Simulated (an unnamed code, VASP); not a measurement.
**YIn in VASP and in the unnamed code**

```
Y In
1.0
     3.70624    0.00000    0.00000
     0.00000    3.70624    0.00000
     0.00000    0.00000    3.70624
Y In
1 1
Cartesian
  1.8531 1.8531 1.8531
  0.0000 0.0000 0.0000
```

Alike in both runs: task single point; functional PBEsol; k mesh 14 × 14 × 14; occupations gaussian, width 0.15 eV; no spin polarisation.

|  | VASP | unnamed code |
| --- | --- | --- |
| version | VASP 6.6.1 | unnamed code |
| potentials or method | VASP PAW PBE potentials, release 64 (Y_sv, In_d), cutoff 520 eV | scalar-relativistic, plane waves, PAW |
| valence electrons in the cell | 24 | 24 |

The unnamed code gave:

| Property | Result |
| --- | --- |
| gap on the k mesh at the Fermi level (eV) | none |
| pressure (GPa) | 0.0 |

Q: What did VASP give for the same quantities?

A: gap on the k mesh at the Fermi level (eV): none; pressure (GPa): -0.1.

VASP's potentials were made for PBE, not for PBEsol. A gap of «none» marks a metal or a gap that the smearing closes.

Time and hardware:

- unnamed code: 3.7 s of wall time on 1 thread of an Intel Xeon 6975P-C (Granite Rapids), started by `dft run input.yaml --threads 1 --pin off --max-ram 2048MiB --backend cpu --events-out ev --progress --plain --runs-dir out`.

Each run was timed once on a shared host, so it is rough. A run may also have computed things that aren't shown. The unnamed code was a development build. These times show the scale of the cost.
